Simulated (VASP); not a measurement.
# CrIr3 (Pm-3m) in VASP: single point with PBEsol

Aim: the single point of CrIr3 with PBEsol.

Program: VASP 6.6.1. These are calculated values, not measurements. Logs are shortened: lines on timing, memory, paths and dates and some standing lists are left out, and cuts for length are marked.

## Step 1: The crystal as given

It takes space group Pm-3m (No. 221, cubic). Conventional cell: a = 3.814 Å, b = 3.814 Å, c = 3.814 Å, α = 90.00°, β = 90.00°, γ = 90.00°. Cr (site symmetry m-3m) is surrounded by 12 Ir at 2.70 Å. Around Ir (site symmetry 4/mmm) lie 4 Cr at 2.70 Å and 8 Ir at 2.70 Å.

The cell comes from a database or a generator and needn't be the stable form of this composition.

## Step 2: Single point, PBEsol, collinear spin, typed start

File INCAR:

```
SYSTEM = CrIr3
ALGO = Normal
EDIFF = 1E-6
ENCUT = 520
GGA = PS
ISIF = 2
ISMEAR = 0
ISPIN = 2
LASPH = .TRUE.
LCHARG = .FALSE.
LMAXMIX = 4
LORBIT = 11
LREAL = .FALSE.
LWAVE = .FALSE.
MAGMOM = 2.1 0 0 0
NBANDS = 32
NELM = 150
PREC = Accurate
SIGMA = 0.05
```

File KPOINTS:

```
k-points
0
G
  6 6 6
  0 0 0
```

File POSCAR:

```
CrIr3
1.0
    3.8141370000      0.0000000000      0.0000000000
    0.0000000000      3.8141370000      0.0000000000
    0.0000000000      0.0000000000      3.8141370000
Cr Ir
1 3
Direct
    0.0000000000      0.0000000000      0.0000000000
    0.0000000000      0.5000000000      0.5000000000
    0.5000000000      0.5000000000      0.0000000000
    0.5000000000      0.0000000000      0.5000000000
```

Potentials or basis: VASP PAW PBE potentials, release 64 (Cr_pv, Ir).

Launch:

```bash
cat potpaw_PBE.64/Cr_pv/POTCAR potpaw_PBE.64/Ir/POTCAR > POTCAR
mpirun -np 1 vasp_std > vasp.out
```

OUTCAR:

```text
SYSTEM = CrIr3
   EDIFF = 1E-6
   ENCUT = 520
   GGA = PS
   ISIF = 2
   ISMEAR = 0
   ISPIN = 2
   LASPH = .TRUE.
   LORBIT = 11
   LREAL = .FALSE.
   NELM = 150
   PREC = Accurate

 ion  position               nearest neighbor table
   1  0.000  0.000  0.000-   2 2.70   3 2.70   4 2.70   2 2.70   4 2.70   2 2.70   3 2.70   2 2.70
                             3 2.70   4 2.70   4 2.70   3 2.70
   2  0.000  0.500  0.500-   1 2.70   3 2.70   4 2.70   1 2.70   3 2.70   1 2.70   4 2.70   1 2.70
                             3 2.70   4 2.70   3 2.70   4 2.70
   3  0.500  0.500  0.000-   1 2.70   2 2.70   4 2.70   2 2.70   4 2.70   1 2.70   4 2.70   4 2.70
                             1 2.70   2 2.70   2 2.70   1 2.70
   4  0.500  0.000  0.500-   1 2.70   2 2.70   3 2.70   1 2.70   3 2.70   2 2.70   3 2.70   3 2.70
                             1 2.70   2 2.70   1 2.70   2 2.70

  LATTYP: Found a simple cubic cell.
 ALAT       =     3.8141370000

  Lattice vectors:

 A1 = (   3.8141370000,   0.0000000000,   0.0000000000)
 A2 = (   0.0000000000,   3.8141370000,   0.0000000000)
 A3 = (   0.0000000000,   0.0000000000,   3.8141370000)

Analysis of symmetry for initial positions (statically):
=====================================================================
 Subroutine PRICEL returns:
 Original cell was already a primitive cell.

 Routine SETGRP: Setting up the symmetry group for a
 simple cubic supercell.

 Subroutine GETGRP returns: Found 48 space group operations
 (whereof 48 operations were pure point group operations)
 out of a pool of 48 trial point group operations.

The static configuration has the point symmetry O_h .

Analysis of symmetry for dynamics (positions and initial velocities):
=====================================================================
 Subroutine PRICEL returns:
 Original cell was already a primitive cell.

 Routine SETGRP: Setting up the symmetry group for a
 simple cubic supercell.

 Subroutine GETGRP returns: Found 48 space group operations
 (whereof 48 operations were pure point group operations)
 out of a pool of 48 trial point group operations.

The dynamic configuration has the point symmetry O_h .

Analysis of structural, dynamic, and magnetic symmetry:
=====================================================================
 Subroutine PRICEL returns:
 Original cell was already a primitive cell.

 Routine SETGRP: Setting up the symmetry group for a
 simple cubic supercell.

 Subroutine GETGRP returns: Found 48 space group operations
 (whereof 48 operations were pure point group operations)
 out of a pool of 48 trial point group operations.

The overall configuration has the point symmetry O_h .

 Subroutine INISYM returns: Found 48 space group operations
 (whereof 48 operations are pure point group operations),
 and found     1 'primitive' translations

----------------------------------------------------------------------------------------

                                     Primitive cell

  volume of cell :      55.4867

  direct lattice vectors                    reciprocal lattice vectors
     3.814137000  0.000000000  0.000000000     0.262182507  0.000000000  0.000000000
     0.000000000  3.814137000  0.000000000     0.000000000  0.262182507  0.000000000
     0.000000000  0.000000000  3.814137000     0.000000000  0.000000000  0.262182507

  length of vectors
     3.814137000  3.814137000  3.814137000     0.262182507  0.262182507  0.262182507

  position of ions in fractional coordinates (direct lattice)
     0.000000000  0.000000000  0.000000000
     0.000000000  0.500000000  0.500000000
     0.500000000  0.500000000  0.000000000
     0.500000000  0.000000000  0.500000000

  ion indices of the primitive-cell ions
   primitive index   ion index
                 1           1
                 2           2
                 3           3
                 4           4

----------------------------------------------------------------------------------------

 KPOINTS: k-points

Automatic generation of k-mesh.
 Grid dimensions read from file:
 generate k-points for:    6    6    6

 Generating k-lattice:

  Cartesian coordinates                     Fractional coordinates (reciprocal lattice)
     0.043697084  0.000000000  0.000000000     0.166666667  0.000000000  0.000000000
     0.000000000  0.043697084  0.000000000     0.000000000  0.166666667  0.000000000
     0.000000000  0.000000000  0.043697084     0.000000000  0.000000000  0.166666667

  Length of vectors
     0.043697084  0.043697084  0.043697084

  Shift w.r.t. Gamma in fractional coordinates (k-lattice)
     0.000000000  0.000000000  0.000000000

 Subroutine IBZKPT returns following result:
 ===========================================

 Found     20 irreducible k-points:

 Following reciprocal coordinates:
            Coordinates               Weight
  0.000000  0.000000  0.000000      1.000000
  0.166667  0.000000  0.000000      6.000000
  0.333333  0.000000  0.000000      6.000000
  0.500000  0.000000  0.000000      3.000000
  0.166667  0.166667  0.000000     12.000000
  0.333333  0.166667  0.000000     24.000000
[... 12 lines left out ...]
  0.500000  0.500000  0.333333      6.000000
  0.500000  0.500000  0.500000      1.000000
   k-points           NKPTS =     20   k-points in BZ     NKDIM =     20   number of bands    NBANDS=     32
   number of dos      NEDOS =    301   number of ions     NIONS =      4
   total plane-waves  NPLWV =  21952
   dimension x,y,z NGX =    28 NGY =   28 NGZ =   28
   dimension x,y,z NGXF=    56 NGYF=   56 NGZF=   56
   ions per type =               1   3
   NGX,Y,Z   is equivalent  to a cutoff of  12.20, 12.20, 12.20 a.u.
   NGXF,Y,Z  is equivalent  to a cutoff of  24.41, 24.41, 24.41 a.u.
 SYSTEM =  CrIr3
   PREC   = accura    normal or accurate (medium, high low for compatibility)
   ISTART =      0    job   : 0-new  1-cont  2-samecut
   ICHARG =      2    charge: 1-file 2-atom 10-const
   ISPIN  =      2    spin polarized calculation?
   LNONCOLLINEAR =      F non collinear calculations
   LSORBIT =      F    spin-orbit coupling
   LASPH  =      T    aspherical Exc in radial PAW
   ENCUT  =  520.0 eV  38.22 Ry    6.18 a.u.   7.09  7.09  7.09*2*pi/ulx,y,z
   NELM   =    150;   NELMIN=  2; NELMDL= -5     # of ELM steps
   EDIFF  = 0.1E-05   stopping-criterion for ELM
   LREAL  =      F    real-space projection
   EDIFFG = 0.1E-04   stopping-criterion for IOM
   NSW    =      0    number of steps for IOM
   IBRION =     -1    ionic relax: 0-MD 1-quasi-New 2-CG
   NFREE  =      0    steps in history (QN), initial steepest desc. (CG)
   ISIF   =      2    stress and relaxation
   ISYM   =      2    0-nonsym 1-usesym 2-fastsym
   POTIM  = 0.5000    time-step for ionic-motion
   TEBEG  =    0.0;   TEEND  =   0.0 temperature during run
   PSTRESS=    0.0 pullay stress
   NELECT =      39.0000    total number of electrons
   NUPDOWN=      -1.0000    fix difference up-down
   EMIN   =  10.00;   EMAX   =-10.00  energy-range for DOS
   EFERMI =   0.00;   METHOD = LEGACY
   ISMEAR =     0;   SIGMA  =   0.05  broadening in eV -4-tet -1-fermi 0-gaus
   EFERMI_NEDOS =   21; number of points for ismear=-14 and -15
   IALGO  =     38    algorithm
   IMIX   =      4    mixing-type and parameters
     AMIX     =   0.40;   BMIX     =  1.00
     AMIX_MAG =   1.60;   BMIX_MAG =  1.00
  volume/ion in A,a.u.               =      13.87        93.61
  Fermi-wavevector in a.u.,A,eV,Ry     =   1.455571  2.750630 28.826488  2.118687
  Thomas-Fermi vector in A             =   2.572590
   LORBIT       =     11    0 simple, 1 ext, 2 COOP (PROOUT), +10 PAW based schemes
   GGA     = PS    functional components
   LHFCALC =     F    Hartree Fock is set to
   AEXX    =    0.0000 exact exchange contribution
   IVDW    =     0    specifies the selected vdW correction
   LEPSILON=     F    determine dielectric tensor
   LRPA    =     F    only Hartree local field effects (RPA)
 spin polarized calculation
 Gauss-broadening in eV      SIGMA  =   0.05
  energy-cutoff  :      520.00
  volume of cell :       55.49
 maximum number of plane-waves:      1510
   NGX = 15   NGY = 15   NGZ = 15

 number of electron      38.9999963 magnetization       1.2429621

 Free energy of the ion-electron system (eV)
  ---------------------------------------------------
  ext. energy  EPLUGINS =         0.00000000
  ---------------------------------------------------
  free energy    TOTEN  =       -40.50032591 eV

  energy without entropy =      -40.49421876  energy(sigma->0) =      -40.49727233

 E-fermi :   9.7653     XC(G=0): -13.8679

 val. band max:        9.7471816509   @ k =   0.5000   0.1667   0.1667
 cond. band min:       9.7735276558   @ k =   0.3333   0.1667   0.0000
 fundamental gap:      0.0263460049
 Fermi energy:         9.7652659540

 spin component 1

 k-point     1 :       0.0000    0.0000    0.0000
  band No.  band energies     occupation
      1     -34.1735      1.00000
      2     -34.1735      1.00000
      3     -34.1735      1.00000
      4      -0.4612      1.00000
      5       2.3845      1.00000
      6       3.0955      1.00000
[... 23 lines left out ...]
     30      20.1358      0.00000
     31      21.6580      0.00000

 k-point     2 :       0.1667    0.0000    0.0000
  band No.  band energies     occupation
      1     -34.1760      1.00000
      2     -34.1740      1.00000
      3     -34.1740      1.00000
      4      -0.0677      1.00000
      5       2.6528      1.00000
      6       3.2270      1.00000
[... 23 lines left out ...]
     30      19.8972      0.00000
     31      21.7250      0.00000

 k-point     3 :       0.3333    0.0000    0.0000
  band No.  band energies     occupation
      1     -34.1810      1.00000
      2     -34.1751      1.00000
      3     -34.1751      1.00000
      4       0.9956      1.00000
      5       3.2114      1.00000
      6       3.5045      1.00000
[... 567 lines left out ...]
     30      17.5082      0.00000
     31      17.6760      0.00000

 k-point    20 :       0.5000    0.5000    0.5000
  band No.  band energies     occupation
      1     -34.1771      1.00000
      2     -34.1771      1.00000
      3     -34.1771      1.00000
      4       2.5962      1.00000
      5       2.5962      1.00000
      6       2.5962      1.00000
[... 23 lines left out ...]
     30      16.9119      0.00000
     31      16.9119      0.00000
 Fermi energy:         9.7652659540

 spin component 2

 k-point     1 :       0.0000    0.0000    0.0000
  band No.  band energies     occupation
      1     -32.4332      1.00000
      2     -32.4332      1.00000
      3     -32.4332      1.00000
      4      -0.4284      1.00000
      5       2.3498      1.00000
      6       3.2538      1.00000
[... 23 lines left out ...]
     30      20.2584      0.00000
     31      21.8902      0.00000

 k-point     2 :       0.1667    0.0000    0.0000
  band No.  band energies     occupation
      1     -32.4361      1.00000
      2     -32.4338      1.00000
      3     -32.4338      1.00000
      4      -0.0353      1.00000
      5       2.6190      1.00000
      6       3.3667      1.00000
[... 23 lines left out ...]
     30      20.2332      0.00000
     31      21.8908      0.00000

 k-point     3 :       0.3333    0.0000    0.0000
  band No.  band energies     occupation
      1     -32.4419      1.00000
      2     -32.4351      1.00000
      3     -32.4351      1.00000
      4       1.0197      1.00000
      5       3.2374      1.00000
      6       3.5537      1.00000
[... 567 lines left out ...]
     30      17.7322      0.00000
     31      18.0533      0.00000

 k-point    20 :       0.5000    0.5000    0.5000
  band No.  band energies     occupation
      1     -32.4375      1.00000
      2     -32.4375      1.00000
      3     -32.4375      1.00000
      4       2.6105      1.00000
      5       2.6105      1.00000
      6       2.6105      1.00000
[... 23 lines left out ...]
     30      17.0276      0.00000
     31      18.0507      0.00000
 [bands above 31 left out]

------------------------ aborting loop because EDIFF is reached ----------------------------------------

  FORCE on cell =-STRESS in cart. coord.  units (eV):
  Direction    XX          YY          ZZ          XY          YZ          ZX
  --------------------------------------------------------------------------------------
  -------------------------------------------------------------------------------------
  Total       -3.0310777     -3.0310777     -3.0310777     -0.0000000     -0.0000000      0.0000000
  in kB      -87.5223121    -87.5223121    -87.5223121     -0.0000000     -0.0000000      0.0000000
  external PRESSURE =     -87.5223121 kB  Pullay stress =       0.0000000 kB

 VOLUME and BASIS-vectors are now :
 -----------------------------------------------------------------------------
  energy-cutoff  :      520.00
  volume of cell :       55.49
      direct lattice vectors                 reciprocal lattice vectors
     3.814137000  0.000000000  0.000000000     0.262182507  0.000000000  0.000000000
     0.000000000  3.814137000  0.000000000     0.000000000  0.262182507  0.000000000
     0.000000000  0.000000000  3.814137000     0.000000000  0.000000000  0.262182507

 POSITION                                       TOTAL-FORCE (eV/Angst)
 -----------------------------------------------------------------------------------
      0.00000      0.00000      0.00000         0.000000      0.000000      0.000000
      0.00000      1.90707      1.90707         0.000000      0.000000      0.000000
      1.90707      1.90707      0.00000         0.000000      0.000000      0.000000
      1.90707      0.00000      1.90707         0.000000      0.000000      0.000000
 -----------------------------------------------------------------------------------
    total drift:                                0.000000      0.000000      0.000000

  FREE ENERGIE OF THE ION-ELECTRON SYSTEM (eV)
  ---------------------------------------------------
  free  energy   TOTEN  =       -40.5003259068 eV

  energy  without entropy=      -40.4942187570  energy(sigma->0) =      -40.49727233

 total charge

# of ion       s       p       d       tot
------------------------------------------
    1        0.339   6.331   4.093  10.764
    2        0.701   0.743   6.961   8.406
    3        0.701   0.743   6.961   8.406
    4        0.701   0.743   6.961   8.406
--------------------------------------------------
tot          2.443   8.562  24.976  35.981

 magnetization (x)

# of ion       s       p       d       tot
------------------------------------------
    1        0.012   0.025   1.680   1.718
    2       -0.009  -0.013  -0.161  -0.183
    3       -0.009  -0.013  -0.161  -0.183
    4       -0.009  -0.013  -0.161  -0.183
--------------------------------------------------
tot         -0.015  -0.012   1.197   1.170
```

Run time: 62 s. Hardware: 1 thread of AMD EPYC 7R13 (Zen 3), shared host; peak memory 0.18 GiB.

Results:

- Free energy: -40.5003 eV
- Pressure: -8.8 GPa
- Band gap on the k mesh: none (metal or under the smearing width)
- Net moment: 1.24 μB per cell
- Site moments: Cr +1.72; Ir -0.18 μB
- Valence electrons inside the program's atomic spheres: Cr 10.76; Ir 8.41

Caveat: the PAW data sets were made with another functional, which shifts forces and pressure a little. The run has no spin-orbit coupling, so splittings on Ir are missing.
